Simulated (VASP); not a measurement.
# VRu (Pm-3m) in VASP: single point with PBEsol

Aim: the single point of VRu with PBEsol.

Program: VASP 6.6.1. These are calculated values, not measurements. Logs are shortened: lines on timing, memory, paths and dates and some standing lists are left out, and cuts for length are marked.

### 1 The cell of the first run

Symmetry: Pm-3m, No. 221, cubic system. The conventional cell has a = 2.971 Å, b = 2.971 Å, c = 2.971 Å, α = 90.00°, β = 90.00°, γ = 90.00°. V (site symmetry m-3m) has 8 Ru at 2.57 Å and 6 V at 2.97 Å within 3.4 Å. Ru (site symmetry m-3m) has 8 V at 2.57 Å and 6 Ru at 2.97 Å within 3.4 Å.

### 2 Single point, PBEsol, collinear spin, ferromagnetic start

File INCAR:

```
SYSTEM = VRu
PREC = Accurate
ENCUT = 520
EDIFF = 1E-6
ISMEAR = 0
SIGMA = 0.1
LREAL = .False.
LASPH = .True.
NELM = 150
ALGO = Fast
ISIF = 2
LWAVE = .False.
LCHARG = .False.
ISPIN = 2
MAGMOM = 0.64 0
LORBIT = 11
LMAXMIX = 4
GGA = PS
NBANDS = 24
```

File KPOINTS:

```
regular mesh
0
Gamma
  14 14 14
  0 0 0
```

File POSCAR:

```
VRu
1.0
    2.9712371946      0.0000000000      0.0000000000
    0.0000000000      2.9712371946      0.0000000000
    0.0000000000      0.0000000000      2.9712371946
V Ru
1 1
Direct
    0.5000000000      0.5000000000      0.5000000000
    0.0000000000      0.0000000000      0.0000000000
```

Potentials or basis: VASP PAW PBE potentials, release 64 (V_sv, Ru_pv).

Command:

```sh
$ cat potpaw_PBE.64/V_sv/POTCAR potpaw_PBE.64/Ru_pv/POTCAR > POTCAR
$ mpirun -np 1 vasp_std > vasp.out
```

OUTCAR:

```text
SYSTEM = VRu
   PREC = Accurate
   ENCUT = 520
   EDIFF = 1E-6
   ISMEAR = 0
   LREAL = .False.
   LASPH = .True.
   NELM = 150
   ISIF = 2
   ISPIN = 2
   LORBIT = 11
   GGA = PS

 ion  position               nearest neighbor table
   1  0.500  0.500  0.500-   2 2.57   2 2.57   2 2.57   2 2.57   2 2.57   2 2.57   2 2.57   2 2.57

   2  0.000  0.000  0.000-   1 2.57   1 2.57   1 2.57   1 2.57   1 2.57   1 2.57   1 2.57   1 2.57

  LATTYP: Found a simple cubic cell.
 ALAT       =     2.9712371946

  Lattice vectors:

 A1 = (   2.9712371946,   0.0000000000,   0.0000000000)
 A2 = (   0.0000000000,   2.9712371946,   0.0000000000)
 A3 = (   0.0000000000,   0.0000000000,   2.9712371946)

Analysis of symmetry for initial positions (statically):
=====================================================================
 Subroutine PRICEL returns:
 Original cell was already a primitive cell.

 Routine SETGRP: Setting up the symmetry group for a
 simple cubic supercell.

 Subroutine GETGRP returns: Found 48 space group operations
 (whereof 48 operations were pure point group operations)
 out of a pool of 48 trial point group operations.

The static configuration has the point symmetry O_h .

Analysis of symmetry for dynamics (positions and initial velocities):
=====================================================================
 Subroutine PRICEL returns:
 Original cell was already a primitive cell.

 Routine SETGRP: Setting up the symmetry group for a
 simple cubic supercell.

 Subroutine GETGRP returns: Found 48 space group operations
 (whereof 48 operations were pure point group operations)
 out of a pool of 48 trial point group operations.

The dynamic configuration has the point symmetry O_h .

Analysis of structural, dynamic, and magnetic symmetry:
=====================================================================
 Subroutine PRICEL returns:
 Original cell was already a primitive cell.

 Routine SETGRP: Setting up the symmetry group for a
 simple cubic supercell.

 Subroutine GETGRP returns: Found 48 space group operations
 (whereof 48 operations were pure point group operations)
 out of a pool of 48 trial point group operations.

The overall configuration has the point symmetry O_h .

 Subroutine INISYM returns: Found 48 space group operations
 (whereof 48 operations are pure point group operations),
 and found     1 'primitive' translations

[... 118 lines left out ...]
   LORBIT       =     11    0 simple, 1 ext, 2 COOP (PROOUT), +10 PAW based schemes
   GGA     = PS    functional components
   LHFCALC =     F    Hartree Fock is set to
   AEXX    =    0.0000 exact exchange contribution
   IVDW    =     0    specifies the selected vdW correction
   LEPSILON=     F    determine dielectric tensor
   LRPA    =     F    only Hartree local field effects (RPA)
 spin polarized calculation
 RMM-DIIS sequential band-by-band and
 Gauss-broadening in eV      SIGMA  =   0.10
  energy-cutoff  :      520.00
  volume of cell :       26.23
 maximum number of plane-waves:       739
 NGX is ok and might be reduce to    24
   NGX = 11   NGY = 11   NGZ = 11

 number of electron      26.9999997 magnetization       0.0322942

 number of electron      26.9999997 magnetization      -0.0006873

 Free energy of the ion-electron system (eV)
  ---------------------------------------------------
  ext. energy  EPLUGINS =         0.00000000
  ---------------------------------------------------
  free energy    TOTEN  =       -20.24173422 eV

  energy without entropy =      -20.22530741  energy(sigma->0) =      -20.23352081

 E-fermi :  12.3274     XC(G=0): -13.8661

 val. band max:       12.3114741027   @ k =   0.4286   0.2857   0.0714
 cond. band min:      12.3293721760   @ k =   0.3571   0.0000   0.0000
 fundamental gap:      0.0178980733
 Fermi energy:        12.3273631481

 spin component 1

 k-point     1 :       0.0000    0.0000    0.0000
  band No.  band energies     occupation
      1     -52.2826      1.00000
      2     -30.8987      1.00000
      3     -30.8987      1.00000
      4     -30.8987      1.00000
      5     -26.1175      1.00000
      6     -26.1175      1.00000
[... 637 lines left out ...]
     23      27.8035      0.00000
     24      28.6803      0.00000

 [... further k-points ...]

 spin component 2

 k-point     1 :       0.0000    0.0000    0.0000
  band No.  band energies     occupation
      1     -52.2834      1.00000
      2     -30.8986      1.00000
      3     -30.8986      1.00000
      4     -30.8986      1.00000
      5     -26.1183      1.00000
      6     -26.1183      1.00000
[... 637 lines left out ...]
     23      27.8032      0.00000
     24      28.6802      0.00000

 [... further k-points ...]

------------------------ aborting loop because EDIFF is reached ----------------------------------------

  FORCE on cell =-STRESS in cart. coord.  units (eV):
  Direction    XX          YY          ZZ          XY          YZ          ZX
  --------------------------------------------------------------------------------------
  -------------------------------------------------------------------------------------
  Total       -0.0074303     -0.0074303     -0.0074303     -0.0000000     -0.0000000      0.0000000
  in kB       -0.4538417     -0.4538417     -0.4538417     -0.0000000     -0.0000000      0.0000000
  external PRESSURE =      -0.4538417 kB  Pullay stress =       0.0000000 kB

 VOLUME and BASIS-vectors are now :
 -----------------------------------------------------------------------------
  energy-cutoff  :      520.00
  volume of cell :       26.23
      direct lattice vectors                 reciprocal lattice vectors
     2.971237195  0.000000000  0.000000000     0.336560138  0.000000000  0.000000000
     0.000000000  2.971237195  0.000000000     0.000000000  0.336560138  0.000000000
     0.000000000  0.000000000  2.971237195     0.000000000  0.000000000  0.336560138

 POSITION                                       TOTAL-FORCE (eV/Angst)
 -----------------------------------------------------------------------------------
      1.48562      1.48562      1.48562         0.000000      0.000000      0.000000
      0.00000      0.00000      0.00000         0.000000      0.000000      0.000000
 -----------------------------------------------------------------------------------
    total drift:                                0.000000      0.000000     -0.000000

  FREE ENERGIE OF THE ION-ELECTRON SYSTEM (eV)
  ---------------------------------------------------
  free  energy   TOTEN  =       -20.2417342207 eV

  energy  without entropy=      -20.2253074083  energy(sigma->0) =      -20.23352081

 total charge

# of ion       s       p       d       tot
------------------------------------------
    1        2.340   6.275   3.031  11.646
    2        0.420   6.314   6.023  12.757
--------------------------------------------------
tot          2.760  12.589   9.054  24.403

 magnetization (x)

# of ion       s       p       d       tot
------------------------------------------
    1       -0.000  -0.000  -0.001  -0.001
    2        0.000  -0.000   0.000   0.000
--------------------------------------------------
tot         -0.000  -0.000  -0.001  -0.001
```

OSZICAR:

```text
N       E                     dE             d eps       ncg     rms          rms(c)
DAV:   1     0.298747102917E+03    0.29875E+03   -0.15287E+04 11536   0.124E+03
DAV:   2    -0.159491803477E+02   -0.31470E+03   -0.30399E+03 12096   0.414E+02
DAV:   3    -0.229613157569E+02   -0.70121E+01   -0.69825E+01 14040   0.715E+01
[... 14 lines left out ...]
RMM:  18    -0.202417460931E+02   -0.23381E-04   -0.39570E-05 16077   0.408E-02    0.198E-02
RMM:  19    -0.202417533510E+02   -0.72579E-05   -0.16202E-04 19674   0.741E-02    0.244E-02
RMM:  20    -0.202417442104E+02    0.91407E-05   -0.67393E-06 12440   0.175E-02    0.149E-02
RMM:  21    -0.202417345750E+02    0.96353E-05   -0.15742E-05 14522   0.244E-02    0.434E-03
RMM:  22    -0.202417342207E+02    0.35438E-06   -0.22272E-06 10469   0.106E-02
   1 F= -.20241734E+02 E0= -.20233521E+02  d E =-.164268E-01  mag=    -0.0011
```

stdout:

```text
POSCAR found type information on POSCAR V Ru
 POSCAR found :  2 types and       2 ions
 scaLAPACK will be used
 -----------------------------------------------------------------------------
|                                                                             |
|                                                                             |
|     You enforced a specific xc type in the INCAR file but a different       |
|     I HOPE YOU KNOW WHAT YOU ARE DOING!                                     |
|                                                                             |
 -----------------------------------------------------------------------------

 LDA part: xc-table for (Slater+PW92), standard interpolation
 POSCAR, INCAR and KPOINTS ok, starting setup
 FFT: planning ... GRIDC
 FFT: planning ... GRID_SOFT
 FFT: planning ... GRID
 WAVECAR not read
 entering main loop
WARNING in EDDRMM: call to ZHEGV failed, returncode =   8  4     21
WARNING in EDDRMM: call to ZHEGV failed, returncode =   8  4     20
WARNING in EDDRMM: call to ZHEGV failed, returncode =   6  3     21
WARNING in EDDRMM: call to ZHEGV failed, returncode =   8  4     20
WARNING in EDDRMM: call to ZHEGV failed, returncode =   6  3     20
```

Run time: 2.6 min. Hardware: 1 thread of AMD EPYC 7R13 (Zen 3), shared host; peak memory 0.21 GiB.

Results:

```
Free energy                                           : -20.2417 eV
Pressure                                              : 0.0 GPa
Net moment                                            : 0.00 μB per cell
Valence electrons inside the program's atomic spheres : V 11.65; Ru 12.76
```

Caveat: the PAW data sets were made with another functional, which shifts forces and pressure a little.
